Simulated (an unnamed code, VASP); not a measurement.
# MgO (Periclase) in two plane-wave programs, part 2 of 2

Aim: how closely do two programs agree when they are given the same cell, functional and k mesh? The cell is taken from a series of runs on this material, whose earlier steps may have relaxed, scaled, displaced or heated it; both programs get it as it stands.

VASP 6.6.1 and the unnamed code.

So far: The starting structure; VASP: zone-centre phonons, PBEsol.

## Step 3: unnamed code: zone-centre phonons, PBEsol

Level of this step: the unnamed code beside VASP: Kohn-Sham DFT, plane waves, PBEsol (unnamed code).

The unnamed code runs on its default PAW (the set named soft_2) files.

The same cell, functional and mesh now go to the unnamed code, which takes its cutoff from its data sets.

Input file input.yaml:

```yaml
crystal:
  lattice:
    - [0.0, 2.127969514, 2.127969514]
    - [2.127969514, 0.0, 2.127969514]
    - [2.127969514, 2.127969514, 0.0]
  atoms:
    - { symbol: Mg, position: [0.0, 0.0, 0.0] }
    - { symbol: O, position: [0.5, 0.5, 0.5] }
kpoints:
  mp_grid: { grid: [12, 12, 12] }
hamiltonian:
  xc: pbesol
scf:
  occupations: { method: fixed }
  lower_state_search: "off"
output:
  eigenvalues: true
phonons:
  method: dfpt
  dielectric: true
  rigid_motions: translations
  qmesh: [4, 4, 4]
  temperatures: { t_max: 1000, t_step: 50 }
  qpath:
    path:
      - [[0.0, 0.0, 0.0], [0.5, 0.0, 0.5], [0.625, 0.25, 0.625]]
      - [[0.375, 0.375, 0.75], [0.0, 0.0, 0.0], [0.5, 0.5, 0.5], [0.5, 0.25, 0.75], [0.5, 0.0, 0.5]]
    npoints: 10
```

Run with:

```sh
> dft run input.yaml --threads 4 --pin off --max-ram 16384MiB --backend cpu --events-out ev --progress --plain --runs-dir out
```

Numbers of over 12 decimals in the logs are rounded to 6 here.

Log:

```text
Engine: dft, aarch64-unknown-linux-gnu
Pseudopotentials: kind: paw
Pseudopotential: Mg, paw, valence charge 10, recommended cutoff 420 eV (normal), Mg.paw
Pseudopotential: O, paw, valence charge 6, recommended cutoff 420 eV (normal), O.paw
Functional definition: PBEsol
  exchange = pbesol_x
  correlation = pbesol_c
Crystal: 2 atoms, lattice volume = 19.272 Å³
Basis set: ecut = 420 eV, 339 PW (Γ), exchange–correlation on 48×48×48 points (8 copies of the dense FFT grid, shifted against one another)
Bands: 12, of which v1, the nominal top of the filled ones, is band 8 counted from 1 (7 counted from 0)
Symmetry: 48 space group operations
k-points: 163 of 1728 (irreducible under 8 space group operations, time reversal used)
Non-local potential: Mg, projectors of the file, l = 0: 3, l = 1: 2, l = 2: 1
Non-local potential: O, projectors of the file, l = 0: 2, l = 1: 2, l = 2: 1
PAW form: soft (Blöchl's): semilocal exchange-correlation on the pseudo side does not see the compensation charge
PAW frozen core: Mg, regenerated for the run's functional, and the local potential with it (the file was generated under x = pbe(κ = 0.804, μ = 0.219515), c = pbe(β = 0.066725))
PAW frozen core: O, regenerated for the run's functional, and the local potential with it (the file was generated under x = pbe(κ = 0.804, μ = 0.219515), c = pbe(β = 0.066725))
PAW one-centre angular grid: Mg, 110 points (default); XC on 64 Gauss nodes
PAW one-centre angular grid: O, 110 points (default); XC on 64 Gauss nodes
Initial density: superposition of atomic densities (neutral atoms: chi_scale 0, normalization atom), corrected by the library's trained network
Initial wavefunctions: pseudopotential atomic-orbital guess
Functional: x = pbesol(κ = 0.804, μ = 0.123457), c = pbesol(β = 0.046)
SCF iter   1: F=—  HF=-2475.872861 eV  |F-HF|=—  |Δ(HF+E_count)|=         —  Δρ=1.41e-2  dr2=3.08e-2  ethr=1.77e-3  ⟨swp⟩=4.6  Hψ=10166  notcnv=0  defer=283
preconditioner: auto → none  [insulator: Δε(μ)=4.216 eV  Ē_g=17.940 eV  n_scr=8 (ndim 8)  ℏωp=23.9 eV  f_vac=0.000  ε∞_Penn≈2.8]
SCF iter   2: F=—  HF=-2475.865491 eV  |F-HF|=—  |Δ(HF+E_count)|=   7.37e-3  Δρ=6.95e-3  dr2=6.23e-3  ethr=1.93e-4  ⟨swp⟩=2.1  Hψ=4020  notcnv=0  defer=324
SCF iter   3: F=—  HF=-2475.863559 eV  |F-HF|=—  |Δ(HF+E_count)|=   1.93e-3  Δρ=8.13e-4  dr2=6.72e-5  ethr=3.89e-5  ⟨swp⟩=2.0  Hψ=2756  notcnv=0  defer=324
SCF iter   4: F=—  HF=-2475.863541 eV  |F-HF|=—  |Δ(HF+E_count)|=   1.84e-5  Δρ=1.29e-4  dr2=1.43e-6  ethr=4.20e-7  ⟨swp⟩=2.0  Hψ=2718  notcnv=0  defer=255
SCF iter   5: F=—  HF=-2475.863542 eV  |F-HF|=—  |Δ(HF+E_count)|=   1.45e-6  Δρ=1.65e-5  dr2=1.91e-8  ethr=8.94e-9  ⟨swp⟩=2.0  Hψ=2516  notcnv=0  defer=7
SCF iter   6: F=—  HF=-2475.863542 eV  |F-HF|=—  |Δ(HF+E_count)|=   1.55e-9  Δρ=2.63e-6  dr2=3.42e-10  ethr=1.19e-10  ⟨swp⟩=2.4  Hψ=3268  notcnv=0  defer=7
SCF iter   7: F=-2475.863542 eV  HF=-2475.863542 eV  |F-HF|=9.55e-12  |Δ(HF+E_count)|=  4.35e-10  Δρ=3.18e-7  dr2=7.79e-12  ethr=1.00e-12  ⟨swp⟩=7.8  Hψ=10450  notcnv=0
SCF 1 converged in 7 iterations: F = -2475.863542 eV  dr2 = 7.79e-12
  greatest PAW one-centre occupation: 1.000 electrons in one spin orbital (limit 2), on the Mg atom at site 0 (counted from 0), in its partial waves of l = 0
NSCF: frozen V_eff on 1 k-points
DFPT response loops at Γ: preconditioner auto → none (the input reference at scf.mixing.eps_inf says where Resta's filter doesn't serve); β = 0.50; Broyden in place of MSR1
NSCF: frozen V_eff on 72 k-points
NSCF: frozen V_eff on 1872 k-points
DFPT response loops at q = (0, 0, 0.25) (fractional): mixed as the last ones told, above
NSCF: frozen V_eff on 952 k-points
DFPT response loops at q = (0, 0, -0.5) (fractional): mixed as the last ones told, above
NSCF: frozen V_eff on 1020 k-points
DFPT response loops at q = (0, 0.25, 0.25) (fractional): mixed as the last ones told, above
NSCF: frozen V_eff on 3456 k-points
DFPT response loops at q = (0, 0.25, -0.5) (fractional): mixed as the last ones told, above
NSCF: frozen V_eff on 1872 k-points
DFPT response loops at q = (0, 0.25, -0.25) (fractional): mixed as the last ones told, above
NSCF: frozen V_eff on 560 k-points
DFPT response loops at q = (0, -0.5, -0.5) (fractional): mixed as the last ones told, above
NSCF: frozen V_eff on 1020 k-points
DFPT response loops at q = (0.25, -0.5, -0.25) (fractional): mixed as the last ones told, above
SCF converged after 7 iterations
Free energy (F): -2475.863542 eV
Harris-Foulkes:  -2475.863542 eV  (|F-HF|=9.55e-12)
Internal energy: -2475.863542 eV  (E = F + TS)
E sigma→0 (E₀):  -2475.863542 eV
Fermi energy:    7.634554 eV
--- Per-component energies (eV) ---
  E_band       = -298.509432
  E_kinetic    = 254.088162
  E_local      = -1620.502399  (includes V_loc(G=0)·N_el)
  E_nonlocal   = 143.691847
  E_hartree    = 559.591967
  E_xc         = -103.611349
  E_vxc        = -133.488827  (∫ρ·V_xc dr)
  E_paw        = -433.144548  (= ΣΔE_a)
  E_vpaw       = -61.484721  (= ΣTr[D̂ρ^β])
  E_aug_tail   = 0.002465  (compensation charges beyond the density's cutoff)
  E_ewald      = -1276.073837
  E_core_change = 0.094150  (= ΣΔE_core)
  E_smearing   = -0.000000  (= −TS)
  E_closure    = 0.000000  (closes the sum)
  Σ components = -2475.863542   (vs F -2475.863542, Δ=0.00e0)
--- Band table (eV; the first three rows and the last of 163) ---
  k-point 0: bands = [... 4 lower, -9.4038, 7.6346, 7.6346, 7.6346, 11.9750, 23.1345, 23.1345, 23.1345]
  k-point 1: bands = [... 4 lower, -9.3303, 7.1571, 7.5884, 7.5884, 12.4386, 22.1584, 23.2959, 23.2959]
  k-point 2: bands = [... 4 lower, -9.1229, 6.1271, 7.4674, 7.4674, 13.4081, 20.7780, 23.6698, 23.6698]
  k-point 162: bands = [... 4 lower, -7.8599, 4.7485, 4.7485, 5.9000, 18.9336, 18.9336, 19.3421, 22.6331]
--- Phonons (Γ-DFPT): 2 representative perturbations + reference, on 163 of 1728 k-points (Σ response iterations 7) ---
  k mesh reduced under 8 symmetry operations, with k and −k counted as one. Each operation leaves every solved perturbation unchanged. A smaller set is not considered because the run solves the response to a homogeneous field
  ASR residual: 2.123e-4 → 0.000e0 eV/Å²; symmetrization residual: 1.290e-6 eV/Å²
  ASR residual per site (eV/Å²): 2.12e-4 1.66e-4
  Γ frequencies (cm⁻¹): 0.00 0.00 0.00 360.10 360.10 360.10
  ε∞ (high-frequency dielectric tensor):
        3.283302    -0.000000     0.000000
        0.000000     3.283302    -0.000000
        0.000000    -0.000000     3.283302
  ε⁰ (static dielectric tensor: ions relaxed, cell fixed):
       11.390362     0.000000    -0.000000
        0.000000    11.390362    -0.000000
       -0.000000    -0.000000    11.390362
  ε⁰ − ε∞ (ionic part):
        8.107059     0.000000    -0.000000
        0.000000     8.107059     0.000000
       -0.000000     0.000000     8.107059
  softest optical mode at Γ: 360.10 cm⁻¹; the repairs (sum rule, projections) moved no ω² at Γ by more than (1.72 cm⁻¹)²
  Born effective charges Z* (e; rows j = field, columns β = displacement):
    site 0:
         1.99309    0.00000   -0.00000
         0.00000    1.99309    0.00000
         0.00000    0.00000    1.99309
    site 1:
        -1.99309   -0.00000    0.00000
        -0.00000   -1.99309    0.00000
         0.00000   -0.00000   -1.99309
  Z* charge neutrality: 1.510e-5 e pre-enforcement
  k-mesh period / interband length: 36.1 Å / 1.53 Å = 23.53 at k = (0.0000, 0.0000, 0.0000), direct gap 4.340 eV — 14 or more, which is no proof of convergence
  optical modes at Γ without the LO–TO term, one row a degenerate level:
      ω (cm⁻¹)  modes    IR ((D/Å)²/amu)
        360.10      3            28.4968
  optical modes at Γ + LO–TO along q̂ = [1.0000, 0.0000, 0.0000]:
      ω (cm⁻¹)  modes    IR ((D/Å)²/amu)
        360.10      2            18.9978
        670.71      1             9.4989
  optical modes at Γ + LO–TO along q̂ = [0.0000, 1.0000, 0.0000]:
      ω (cm⁻¹)  modes    IR ((D/Å)²/amu)
        360.10      2            18.9978
        670.71      1             9.4989
  optical modes at Γ + LO–TO along q̂ = [0.0000, 0.0000, 1.0000]:
      ω (cm⁻¹)  modes    IR ((D/Å)²/amu)
        360.10      2            18.9978
        670.71      1             9.4989
--- Phonons (arbitrary-q DFPT): 8 irreducible q on the 4×4×4 mesh ---
  q = [0.0000, 0.0000, 0.0000] (star 1, of the zone-centre solve; hermiticity 5.61e-7, symmetrization 7.86e-14): 0.00 0.00 0.00 360.10 360.10 360.10
  q = [0.0000, 0.0000, 0.2500] (star 8, 2 solved perturbations on 936 of 1728 k-point pairs; hermiticity 1.66e-7, symmetrization 2.15e-13): 169.52 169.52 310.20 353.34 353.34 639.65
  q = [0.0000, 0.0000, -0.5000] (star 4, 2 solved perturbations on 476 of 1728 k-point pairs; hermiticity 1.89e-14, symmetrization 2.12e-13): 254.64 254.64 332.44 332.44 522.70 536.93
  q = [0.0000, 0.2500, 0.2500] (star 6, 4 solved perturbations in 1608 linear systems a pass and spin channel, the states on 510 of 1728 k-point pairs; hermiticity 1.32e-7, symmetrization 1.27e-13): 210.00 210.00 298.47 383.74 383.74 589.98
  q = [0.0000, 0.2500, -0.5000] (star 24, 4 solved perturbations in 5328 linear systems a pass and spin channel, the states on 1728 of 1728 k-point pairs; hermiticity 1.20e-7, symmetrization 1.20e-13): 265.16 307.42 376.26 403.68 424.94 525.20
  q = [0.0000, 0.2500, -0.2500] (star 12, 4 solved perturbations in 2892 linear systems a pass and spin channel, the states on 936 of 1728 k-point pairs; hermiticity 3.13e-7, symmetrization 1.32e-13): 242.47 305.71 343.11 386.95 423.07 557.20
  q = [0.0000, -0.5000, -0.5000] (star 3, 4 solved perturbations in 886 linear systems a pass and spin channel, the states on 280 of 1728 k-point pairs; hermiticity 2.22e-7, symmetrization 1.93e-13): 278.12 278.12 394.50 409.88 409.88 517.06
  q = [0.2500, -0.5000, -0.2500] (star 6, 4 solved perturbations in 1544 linear systems a pass and spin channel, the states on 510 of 1728 k-point pairs; hermiticity 2.02e-7, symmetrization 2.68e-13): 324.95 354.01 354.01 412.06 465.59 465.59
  sum rule: each row above includes the acoustic sum rule's correction from the zone centre's row sums; it moved no ω² by more than (1.68 cm⁻¹)²
  mesh force constants: q→R imaginary residual 1.61e-18; ASR residual 2.123e-4 → 0.000e0 eV/Å²; symmetrization residual 1.243e-14 eV/Å²
  interpolated dispersion: 63 rows × 6 modes
  density of states and harmonic sums: on the 28×28×28 q-mesh, interpolated from the force constants of a 4×4×4 supercell (with the dipole–dipole term)
  largest difference from the sums on the solved wave vectors: F 7.83e-3 eV, S 1.19e-5 and C_V 3.96e-6 eV/K
  zero-point energy: 0.137984 eV/cell   skipped modes (ω ≤ 0): 3   left out of the sums: 2.28e-5 of the cell's modes: C_V's classical limit lies that fraction below 3 k_B per atom; for a crystal, a wire or a layer, F and S can be off by more, and a phonons.interpolated_qmesh denser along its periods is the remedy for the sampling
```

The job ended after 68 s (4 threads of Arm Neoverse V2, shared host; peak memory 1.2 GiB).

## Step 4: Differences

Known differences besides the potentials themselves: fixed occupations in the unnamed code, narrow Gaussian smearing in VASP; VASP's run holds the zone centre alone; the data sets hold 16 valence electrons in the unnamed code (on its default PAW (the set named soft_2) files) and 8 in VASP; the cutoff is 420 eV in the unnamed code and 600 eV in VASP; the unnamed code makes its cores anew for this functional, VASP keeps those of its PBE data sets. Total energies have different zeros and are not compared.

Compared:

| quantity | unnamed code | VASP | difference |
| --- | --- | --- | --- |
| ε∞ xx | 3.28 | 3.21 | +2.37 % |
| ε∞ yy | 3.28 | 3.21 | +2.37 % |
| ε∞ zz | 3.28 | 3.21 | +2.37 % |
| Born charge of Mg1 (mean of the diagonal) (e) | 1.99 | 1.98 | +0.01 |
| Born charge of O2 (mean of the diagonal) (e) | -1.99 | -1.98 | -0.01 |
| optical mode 1 to 3 (cm⁻¹) | 360.1 | 362.0 | -0.53 % |

Modes are paired by rising frequency, not by their patterns, so a pair may set unlike modes beside each other; they are those without the splitting of longitudinal modes.

## Step 5: Summary of results

| Quantity | Value |
| --- | --- |
| r.m.s. difference of the optical zone-centre modes, each program's sorted by frequency (zone-centre phonons, PBEsol) | 1.9 cm⁻¹ |
| difference in ε∞ xx (zone-centre phonons, PBEsol) | +2.4 % |

**Reading.** The r.m.s. difference of the optical zone-centre modes, each program's sorted by frequency is 1.9 cm⁻¹ (zone-centre phonons, PBEsol). The data sets hold unlike numbers of valence electrons (16 in the unnamed code and 8 in VASP), so part of the differences may come from the potentials. Among the rows given in per cent, the largest difference of the zone-centre phonons, PBEsol pair is in ε∞ xx, +2.4 %. How closely two codes agree says nothing of how well the functional describes the real material.

[Lines on the potential files, build, host, timing and source positions are cut from VASP's logs without a mark.]

[Logs are printed without paths, hosts, clocks, repeated set-up lines and the standing remarks that a program may print on its own settings, such as how far it seeks lower states.]

[Hosts, paths, dates, database ids (printed as entryN), source tags and the programs' standing remarks are cut or masked in the printed files.]

[VASP runs that did not converge can be left out without a line of their own.]
